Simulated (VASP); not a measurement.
# ZrSe2: band edges, masses and strain, part 7 of 11

The runs below take ZrSe2 at its given cell and follow the band edges through several levels. The start is a cell from a database of measured crystal structures.

VASP 6.6.1, plane waves and PAW; the level of theory is named at each step.

So far, least gap on mesh and path (eV): step 3 (bands on a dense mesh, PBE) 0.299; step 5 (bands with spin-orbit coupling, PBE, spin-orbit coupling) 0.161; step 8 (bands on the mesh of the strain series, PBE) 0.296; step 10 (bands of the strained cell, strain hydrostatic -0.5 %, PBE) 0.231.

The database entry behind the starting cell differs from later determinations by our own check (c about 0.8 % long), so it need not match the best structure at ambient conditions.

## Step 12: Bands of the strained cell, strain hydrostatic 0.5 %

Level of this step: PBE; plane waves and PAW (Zr_sv, Se) (VASP).

INCAR

```
SYSTEM = ZrSe2
PREC = Accurate
ENCUT = 400
EDIFF = 1E-06
NELM = 100
ISMEAR = 0
SIGMA = 0.02
LREAL = .FALSE.
ALGO = Normal
GGA = PE
NBANDS = 25
LASPH = .TRUE.
LORBIT = 11
LWAVE = .FALSE.
LCHARG = .FALSE.
KPAR = 4
ISIF = 2
```

POSCAR

```
ZrSe2
1.0
    3.8169900000      0.0000000000      0.0000000000
   -1.9084950000      3.3056098200      0.0000000000
    0.0000000000      0.0000000000      6.2229600000
Zr Se
1 2
Direct
    0.0000000000      0.0000000000      0.0000000000
    0.3333330000      0.6666670000      0.2522593527
    0.6666670000      0.3333330000      0.7477406473
```

KPOINTS

```
Automatic mesh
0
Gamma
8 8 6
0 0 0
```

KPOINTS_OPT

```
Line mode
16
Line-mode
Reciprocal
  0.00000000   0.00000000   0.00000000 GAMMA
  0.50000000   0.00000000   0.00000000 M

  0.50000000   0.00000000   0.00000000 M
  0.33333333   0.33333333   0.00000000 K

  0.33333333   0.33333333   0.00000000 K
  0.00000000   0.00000000   0.00000000 GAMMA

  0.00000000   0.00000000   0.00000000 GAMMA
  0.00000000   0.00000000   0.50000000 A

  0.00000000   0.00000000   0.50000000 A
  0.50000000   0.00000000   0.50000000 L

  0.50000000   0.00000000   0.50000000 L
  0.33333333   0.33333333   0.50000000 H

  0.33333333   0.33333333   0.50000000 H
  0.00000000   0.00000000   0.50000000 A

  0.50000000   0.00000000   0.50000000 L
  0.50000000   0.00000000   0.00000000 M

  0.33333333   0.33333333   0.00000000 K
  0.33333333   0.33333333   0.50000000 H
```

Potentials, in the order of the species: Zr_sv and Se (PBE family, release 64).

Launch:

```bash
mpirun -np 4 vasp_std
```

What it wrote:

```text
[... set-up lines as in an earlier step ...]
 entering main loop
       N       E                     dE             d eps       ncg     rms          rms(c)
DAV:   1     0.129318143911E+03    0.12932E+03   -0.97026E+03  2508   0.713E+02
DAV:   2    -0.135607228543E+02   -0.14288E+03   -0.13806E+03  3108   0.197E+02
DAV:   3    -0.210881065670E+02   -0.75274E+01   -0.74495E+01  3913   0.395E+01
DAV:   4    -0.212612706203E+02   -0.17316E+00   -0.17296E+00  3366   0.504E+00
[...]
DAV:  12    -0.195769299790E+02   -0.17552E-04   -0.22267E-05  2689   0.224E-02    0.883E-03
DAV:  13    -0.195769310801E+02   -0.11012E-05   -0.14725E-06  2993   0.534E-03    0.210E-03
DAV:  14    -0.195769312422E+02   -0.16203E-06   -0.32700E-07  1986   0.253E-03
   1 F= -.19576931E+02 E0= -.19576931E+02  d E =-.411611E-33
 Start KPOINTS_OPT (optional k-point list driver)
k-point batch [1-50\144]
       N       E                     dE             ncg
DAV:   1    -0.465072758989E+04   -0.27315E+05     2532
DAV:   2    -0.118017742215E+05   -0.71510E+04     3094
DAV:   3    -0.121618061985E+05   -0.36003E+03     4013
DAV:   4    -0.121688543136E+05   -0.70481E+01     3191
DAV:   5    -0.121689345289E+05   -0.80215E-01     3410
DAV:   6    -0.121689362058E+05   -0.16769E-02     3333
DAV:   7    -0.121689362446E+05   -0.38755E-04     3051
DAV:   8    -0.121689362460E+05   -0.13958E-05     2204
DAV:   9    -0.121689362461E+05   -0.95270E-07     1973
[...]
k-point batch [101-144\144]
       N       E                     dE             ncg
DAV:   1    -0.229772021165E+02   -0.32542E+05     2272
DAV:   2    -0.595800522470E+04   -0.59350E+04     2778
DAV:   3    -0.625617514834E+04   -0.29817E+03     3437
DAV:   4    -0.626279690809E+04   -0.66218E+01     2812
DAV:   5    -0.626286975912E+04   -0.72851E-01     2984
DAV:   6    -0.626287096608E+04   -0.12070E-02     2857
DAV:   7    -0.626287098545E+04   -0.19368E-04     2566
DAV:   8    -0.626287098620E+04   -0.75358E-06     1899
```

The job ended after 31 s (4 MPI ranks of Intel Xeon 6975P-C (Granite Rapids), shared host; peak memory 0.91 GiB; 98 s of CPU time).

From OUTCAR (step 12):

```text
  Total       -0.1603610     -0.1603610      0.5668137      0.0000000      0.0000000     -0.0000000
  in kB       -3.2721992     -3.2721983     11.5659505      0.0000000      0.0000000     -0.0000000
  external PRESSURE =       1.6738510 kB  Pullay stress =       0.0000000 kB

 POSITION                                       TOTAL-FORCE (eV/Angst)
 -----------------------------------------------------------------------------------
      0.00000      0.00000      0.00000        -0.000000      0.000000      0.000000
     -0.00000      2.20374      1.56980        -0.000000      0.000000     -0.000412
      1.90850      1.10187      4.65316         0.000000     -0.000000      0.000412
 -----------------------------------------------------------------------------------
    total drift:                               -0.000000     -0.000000      0.000000

  FREE ENERGIE OF THE ION-ELECTRON SYSTEM (eV)
  ---------------------------------------------------
  free  energy   TOTEN  =       -19.5769312422 eV

  energy  without entropy=      -19.5769312422  energy(sigma->0) =      -19.57693124

[... 2 parts as in an earlier step ...]

[... 1 further part left out ...]
[key lines of the parts left out:]
E-fermi :   4.3068
```

The run ends at a pressure of 0.17 GPa, with forces up to 4.1e-4 eV/Å.

## Step 13: Strained cell, atoms relaxed, strain along x -0.5 %

INCAR: that of step 12 with these lines changed.

```diff
@@ -10,3 +10,3 @@
 GGA = PE
-NBANDS = 25
+NBANDS = 18
 LASPH = .TRUE.
@@ -16,2 +16,5 @@
 KPAR = 4
+IBRION = 2
+NSW = 30
 ISIF = 2
+EDIFFG = -0.003
```

POSCAR

```
ZrSe2
1.0
    3.7790100000      0.0000000000      0.0000000000
   -1.8895050000      3.2891640000      0.0000000000
    0.0000000000      0.0000000000      6.1920000000
Zr Se
1 2
Direct
    0.0000000000      0.0000000000      0.0000000000
    0.3333330000      0.6666670000      0.2546983659
    0.6666670000      0.3333330000      0.7453016341
```

KPOINTS is that of step 12.

Launch:

```bash
mpirun -np 4 vasp_std
```

What it wrote:

```text
[... set-up lines as in an earlier step ...]
 entering main loop
       N       E                     dE             d eps       ncg     rms          rms(c)
DAV:   1     0.144157570741E+03    0.14416E+03   -0.10212E+04  4104   0.994E+02
DAV:   2    -0.130464572649E+02   -0.15720E+03   -0.15407E+03  5378   0.254E+02
DAV:   3    -0.210268777238E+02   -0.79804E+01   -0.79487E+01  6724   0.525E+01
DAV:   4    -0.211935396987E+02   -0.16666E+00   -0.16650E+00  5768   0.656E+00
[...]
DAV:  12    -0.195713434364E+02   -0.10521E-04   -0.24454E-05  4550   0.298E-02    0.874E-03
DAV:  13    -0.195713445932E+02   -0.11568E-05   -0.15657E-06  4800   0.718E-03    0.277E-03
DAV:  14    -0.195713446485E+02   -0.55338E-07   -0.55532E-07  2886   0.394E-03
   1 F= -.19571345E+02 E0= -.19571345E+02  d E =-.195713E+02
[... from here on, the cycles between the ionic steps are left out ...]
   2 F= -.19571514E+02 E0= -.19571514E+02  d E =-.169064E-03
   3 F= -.19571576E+02 E0= -.19571576E+02  d E =-.231297E-03
   4 F= -.19571576E+02 E0= -.19571576E+02  d E =-.231250E-03
   5 F= -.19571580E+02 E0= -.19571580E+02  d E =-.379038E-05
   6 F= -.19571582E+02 E0= -.19571582E+02  d E =-.655593E-05
[...]
reached required accuracy - stopping structural energy minimisation
```

The job ended after 43 s (4 MPI ranks; peak memory 0.96 GiB).

Parts of OUTCAR (step 13):

```text
  Total        0.4156636      0.2062897      0.6853420      0.0000000     -0.0091462      0.0000000
  in kB        8.6528269      4.2943121     14.2666957      0.0000000     -0.1903960      0.0000000
  external PRESSURE =       9.0712782 kB  Pullay stress =       0.0000000 kB

 POSITION                                       TOTAL-FORCE (eV/Angst)
 -----------------------------------------------------------------------------------
     -0.00000      0.00000      0.00000        -0.000000      0.000000      0.000000
     -0.00000      2.19020      1.58145         0.000000     -0.000336      0.000566
      1.88951      1.09896      4.61055        -0.000000      0.000336     -0.000566
 -----------------------------------------------------------------------------------
    total drift:                               -0.000000      0.000000      0.000000

  FREE ENERGIE OF THE ION-ELECTRON SYSTEM (eV)
  ---------------------------------------------------
  free  energy   TOTEN  =       -19.5715824545 eV

  energy  without entropy=      -19.5715824545  energy(sigma->0) =      -19.57158245

[... 1 part as in an earlier step ...]

[... 3 further parts left out ...]
[key lines of the parts left out:]
E-fermi :   4.4609
```

The run keeps the 4 symmetry operations of its start, so it cannot find a distortion of lower symmetry.

The steps of the relaxation:

```tsv
step	energy less that of the first step (eV)	largest force (eV/Å)
1	0.0000	0.0479
2	-0.0002	0.0255
3	-0.0002	0.0062
4	-0.0002	0.0062
5	-0.0002	0.0040
6	-0.0002	0.0007
```

Final coordinates:

```xyz
3
Lattice="3.7790 0.0000 0.0000 -1.8895 3.2892 0.0000 0.0000 0.0000 6.1920" Properties=species:S:1:pos:R:3 pbc="T T T"
Zr    0.0000    0.0000    0.0000
Se    0.0000    2.1902    1.5814
Se    1.8895    1.0990    4.6106
```

From the first step to the last the energy fell by 0.000 eV, and the largest move was 0.005 Å (Se3 and 1 other atom alike).

## Step 14: Bands of the strained cell, strain along x -0.5 %

INCAR: that of step 13 with these lines changed.

```diff
@@ -10,3 +10,3 @@
 GGA = PE
-NBANDS = 18
+NBANDS = 25
 LASPH = .TRUE.
@@ -16,5 +16,2 @@
 KPAR = 4
-IBRION = 2
-NSW = 30
 ISIF = 2
-EDIFFG = -0.003
```

POSCAR

```
ZrSe2
1.0
    3.7790100000      0.0000000000      0.0000000000
   -1.8895050000      3.2891640000      0.0000000000
    0.0000000000      0.0000000000      6.1920000000
Zr Se
1 2
Direct
    0.0000000000      0.0000000000      0.0000000000
    0.3329418454      0.6658846909      0.2554017649
    0.6670581546      0.3341153091      0.7445982351
```

KPOINTS is that of step 13.

KPOINTS_OPT

```
Line mode
16
Line-mode
Reciprocal
  0.00000000   0.00000000   0.00000000 GAMMA
 -0.66500422   0.33250211   0.00000000 X

 -0.66500422   0.33250211   0.00000000 X
 -0.50000000   0.00000000   0.00000000 S

 -0.50000000   0.00000000   0.00000000 S
 -0.50000000   0.00000000   0.50000000 R

 -0.50000000   0.00000000   0.50000000 R
 -0.66500422   0.33250211   0.50000000 A

 -0.66500422   0.33250211   0.50000000 A
  0.00000000   0.00000000   0.50000000 Z

  0.00000000   0.00000000   0.50000000 Z
  0.00000000   0.00000000   0.00000000 GAMMA

  0.00000000   0.00000000   0.00000000 GAMMA
  0.00000000  -0.50000000   0.00000000 Y

  0.00000000  -0.50000000   0.00000000 Y
 -0.33499578  -0.33250211   0.00000000 X1

 -0.33499578  -0.33250211   0.00000000 X1
 -0.33499578  -0.33250211   0.50000000 A1

 -0.33499578  -0.33250211   0.50000000 A1
  0.00000000  -0.50000000   0.50000000 T

  0.00000000  -0.50000000   0.50000000 T
  0.00000000  -0.50000000   0.00000000 Y

  0.00000000   0.00000000   0.50000000 Z
  0.00000000  -0.50000000   0.50000000 T
```

Launch:

```bash
mpirun -np 4 vasp_std
```

What it wrote:

```text
[... set-up lines as in an earlier step ...]
 entering main loop
       N       E                     dE             d eps       ncg     rms          rms(c)
DAV:   1     0.132158600632E+03    0.13216E+03   -0.97690E+03  5724   0.716E+02
DAV:   2    -0.135319338334E+02   -0.14569E+03   -0.14059E+03  7117   0.200E+02
DAV:   3    -0.210438929632E+02   -0.75120E+01   -0.74377E+01  8820   0.396E+01
DAV:   4    -0.212002533136E+02   -0.15636E+00   -0.15618E+00  7451   0.494E+00
[...]
DAV:  11    -0.195715634387E+02    0.13133E-04   -0.42556E-05  7002   0.317E-02    0.250E-02
DAV:  12    -0.195715814116E+02   -0.17973E-04   -0.22378E-05  6119   0.230E-02    0.771E-03
DAV:  13    -0.195715822700E+02   -0.85835E-06   -0.11088E-06  6908   0.468E-03
   1 F= -.19571582E+02 E0= -.19571582E+02  d E =-.365548E-16
 Start KPOINTS_OPT (optional k-point list driver)
k-point batch [1-114\192]
       N       E                     dE             ncg
DAV:   1    -0.997860845579E+04   -0.66201E+05     5740
DAV:   2    -0.263524551237E+05   -0.16374E+05     7102
DAV:   3    -0.271986624289E+05   -0.84621E+03     8943
DAV:   4    -0.272147731781E+05   -0.16111E+02     7379
DAV:   5    -0.272149833905E+05   -0.21021E+00     7857
DAV:   6    -0.272149869075E+05   -0.35170E-02     7582
DAV:   7    -0.272149869775E+05   -0.70001E-04     6984
DAV:   8    -0.272149869796E+05   -0.21032E-05     5197
DAV:   9    -0.272149869798E+05   -0.17487E-06     4802
k-point batch [115-192\192]
       N       E                     dE             ncg
DAV:   1     0.133797463506E+04   -0.59035E+05     3908
DAV:   2    -0.971902788221E+04   -0.11057E+05     4794
DAV:   3    -0.102762992376E+05   -0.55727E+03     6281
DAV:   4    -0.102876705114E+05   -0.11371E+02     4909
DAV:   5    -0.102878086193E+05   -0.13811E+00     5335
DAV:   6    -0.102878113875E+05   -0.27682E-02     5039
DAV:   7    -0.102878114808E+05   -0.93267E-04     4636
DAV:   8    -0.102878114847E+05   -0.39227E-05     3531
DAV:   9    -0.102878114849E+05   -0.22575E-06     2998
```

Elapsed: 50 s, on 4 MPI ranks; peak memory 1.3 GiB.

Parts of OUTCAR (step 14):

```text
  Total        0.4132573      0.2099976      0.6858083      0.0000000     -0.0055350      0.0000000
  in kB        8.6027350      4.3714989     14.2764034      0.0000000     -0.1152222      0.0000000
  external PRESSURE =       9.0835458 kB  Pullay stress =       0.0000000 kB

 POSITION                                       TOTAL-FORCE (eV/Angst)
 -----------------------------------------------------------------------------------
      0.00000      0.00000      0.00000         0.000000      0.000000      0.000000
     -0.00000      2.19020      1.58145         0.000000     -0.000053      0.000375
      1.88951      1.09896      4.61055        -0.000000      0.000053     -0.000375
 -----------------------------------------------------------------------------------
    total drift:                               -0.000000     -0.000000      0.000000

  FREE ENERGIE OF THE ION-ELECTRON SYSTEM (eV)
  ---------------------------------------------------
  free  energy   TOTEN  =       -19.5715822700 eV

  energy  without entropy=      -19.5715822700  energy(sigma->0) =      -19.57158227

[... 1 part as in an earlier step ...]

[... 2 further parts left out ...]
[key lines of the parts left out:]
E-fermi :   4.4304
```

Electronic bands along the path, in eV, zero at the valence-band top; v1 is the highest filled band, c1 the lowest empty one:

```tsv
point	v4	v3	v2	v1	c1	c2	c3	c4
Γ	-2.62	-0.05	-0.02	0.00	1.04	1.07	1.46	4.17
0.47 of the way	-2.91	-2.32	-1.70	-0.68	1.21	1.88	2.47	3.66
X	-3.55	-2.35	-2.33	-1.77	1.75	2.55	2.58	3.98
0.53 of the way	-2.58	-2.44	-2.34	-1.86	1.25	2.50	2.70	4.18
S	-2.71	-2.46	-2.20	-1.37	0.48	2.53	2.90	4.74
0.47 of the way	-2.57	-2.56	-1.63	-1.20	0.43	2.53	2.89	4.66
R	-2.66	-2.57	-1.02	-0.99	0.28	2.53	2.88	4.34
0.47 of the way	-2.63	-2.55	-1.88	-1.33	0.93	2.47	2.62	4.13
A	-3.33	-2.44	-2.04	-2.03	1.80	2.12	2.14	4.83
0.47 of the way	-2.48	-2.02	-1.96	-1.10	1.45	1.60	2.84	3.89
Z	-2.56	-2.16	-0.24	-0.21	1.01	1.04	1.87	4.58
0.47 of the way	-2.59	-1.16	-0.15	-0.13	1.02	1.05	1.78	4.39
Γ	-2.62	-0.05	-0.02	0.00	1.04	1.07	1.46	4.17
0.47 of the way	-2.55	-2.42	-1.01	-0.60	0.84	2.04	2.16	4.10
Y	-2.70	-2.43	-2.22	-1.33	0.49	2.52	2.89	4.73
0.47 of the way	-2.56	-2.45	-2.33	-1.85	1.27	2.49	2.69	4.17
X1	-3.55	-2.35	-2.33	-1.77	1.75	2.55	2.58	3.98
0.47 of the way	-3.60	-2.21	-2.19	-2.03	1.77	2.33	2.35	4.34
A1	-3.33	-2.44	-2.04	-2.03	1.80	2.12	2.14	4.83
0.53 of the way	-2.61	-2.55	-1.87	-1.34	0.93	2.47	2.61	4.13
T	-2.62	-2.57	-1.00	-0.98	0.27	2.52	2.87	4.35
0.47 of the way	-2.57	-2.55	-1.52	-1.13	0.41	2.52	2.88	4.60
Y	-2.70	-2.43	-2.22	-1.33	0.49	2.52	2.89	4.73
jump to Z	-2.56	-2.16	-0.24	-0.21	1.01	1.04	1.87	4.58
0.47 of the way	-2.44	-2.21	-1.09	-1.00	0.82	2.11	2.63	3.56
T	-2.62	-2.57	-1.00	-0.98	0.27	2.52	2.87	4.35
```

Of the projections kept (Zr, Se), the largest for each band there; the rest of the weight can lie on other orbitals:

```tsv
point	v4	v3	v2	v1	c1	c2	c3	c4
Γ	Se 0.54	Se 0.98	Se 0.98	Se 0.99	Zr 0.95	Zr 0.95	Zr 0.86	Zr 0.57
X	Se 0.70	Se 0.74	Se 0.74	Se 0.92	Zr 0.94	Zr 0.78	Zr 0.78	Zr 0.82
S	Se 0.62	Se 0.57	Se 0.94	Se 0.95	Zr 0.76	Zr 0.99	Zr 0.95	Zr 0.81
R	Se 0.60	Se 0.65	Se 0.95	Se 0.95	Zr 0.84	Zr 0.99	Zr 0.95	Zr 0.70
A	Se 0.75	Se 0.93	Se 0.68	Se 0.68	Zr 0.95	Zr 0.84	Zr 0.84	Zr 0.73
Z	Se 0.53	Se 0.99	Se 0.98	Se 0.98	Zr 0.95	Zr 0.95	Zr 0.77	Zr 0.57
```

Between step 8 and this run (strain along x -0.5 %) the value for the least gap on mesh and path moves from 0.296 eV to 0.271 eV.

## Step 15: Strained cell, atoms relaxed, strain along x 0.5 %

INCAR: that of step 14 with these lines changed.

```diff
@@ -10,3 +10,3 @@
 GGA = PE
-NBANDS = 25
+NBANDS = 18
 LASPH = .TRUE.
@@ -16,2 +16,5 @@
 KPAR = 4
+IBRION = 2
+NSW = 30
 ISIF = 2
+EDIFFG = -0.003
```

POSCAR

```
ZrSe2
1.0
    3.8169900000      0.0000000000      0.0000000000
   -1.9084950000      3.2891640000      0.0000000000
    0.0000000000      0.0000000000      6.1920000000
Zr Se
1 2
Direct
    0.0000000000      0.0000000000      0.0000000000
    0.3333330000      0.6666670000      0.2546983659
    0.6666670000      0.3333330000      0.7453016341
```

KPOINTS is that of step 14.

Launch:

```bash
mpirun -np 4 vasp_std
```

What it wrote:

```text
[... set-up lines as in an earlier step ...]
 entering main loop
       N       E                     dE             d eps       ncg     rms          rms(c)
DAV:   1     0.143832432637E+03    0.14383E+03   -0.10173E+04  4104   0.995E+02
DAV:   2    -0.131473466687E+02   -0.15698E+03   -0.15389E+03  5360   0.253E+02
DAV:   3    -0.210669245712E+02   -0.79196E+01   -0.78886E+01  6734   0.523E+01
DAV:   4    -0.212395672621E+02   -0.17264E+00   -0.17245E+00  5874   0.659E+00
[...]
DAV:  12    -0.195734057332E+02   -0.10033E-04   -0.23390E-05  4534   0.289E-02    0.894E-03
DAV:  13    -0.195734070051E+02   -0.12719E-05   -0.18715E-06  4910   0.782E-03    0.240E-03
DAV:  14    -0.195734070108E+02   -0.57566E-08   -0.40604E-07  2768   0.337E-03
   1 F= -.19573407E+02 E0= -.19573407E+02  d E =-.195734E+02
[...]
2 F= -.19573540E+02 E0= -.19573540E+02  d E =-.132712E-03
[...]
3 F= -.19573596E+02 E0= -.19573596E+02  d E =-.188533E-03
[...]
4 F= -.19573600E+02 E0= -.19573600E+02  d E =-.470355E-05
[...]
5 F= -.19573603E+02 E0= -.19573603E+02  d E =-.716419E-05
[...]
reached required accuracy - stopping structural energy minimisation
```

The job ended after 41 s (4 MPI ranks; peak memory 0.96 GiB).

From OUTCAR (step 15):

```text
  Total       -0.0967003      0.1072227      0.6505640      0.0000000      0.0088301      0.0000000
  in kB       -1.9929713      2.2098346     13.4079735      0.0000000      0.1819853      0.0000000
  external PRESSURE =       4.5416122 kB  Pullay stress =       0.0000000 kB

 POSITION                                       TOTAL-FORCE (eV/Angst)
 -----------------------------------------------------------------------------------
      0.00000      0.00000      0.00000        -0.000000      0.000000      0.000000
     -0.00000      2.19530      1.57316         0.000000      0.000389      0.000035
      1.90850      1.09386      4.61884        -0.000000     -0.000389     -0.000035
 -----------------------------------------------------------------------------------
    total drift:                                0.000000      0.000000     -0.000000

  FREE ENERGIE OF THE ION-ELECTRON SYSTEM (eV)
  ---------------------------------------------------
  free  energy   TOTEN  =       -19.5736027084 eV

  energy  without entropy=      -19.5736027084  energy(sigma->0) =      -19.57360271

[... 2 parts as in an earlier step ...]

[... 2 further parts left out ...]
[key lines of the parts left out:]
E-fermi :   4.4415
```

No atom moved by 0.005 Å in the relaxation.

(Part 7 of 11 ends here.)

[Lines on the potential files, build, host, timing and source positions are cut from VASP's logs without a mark.]

[Logs are printed without paths, hosts, clocks, repeated set-up lines and the standing remarks that a program may print on its own settings, such as how far it seeks lower states.]

[Hosts, paths, dates, database ids (printed as entryN), source tags and the programs' standing remarks are cut or masked in the printed files.]

[In band tables of VASP the shares of atoms and orbitals are scaled to a sum of 1 inside the atoms' spheres.]
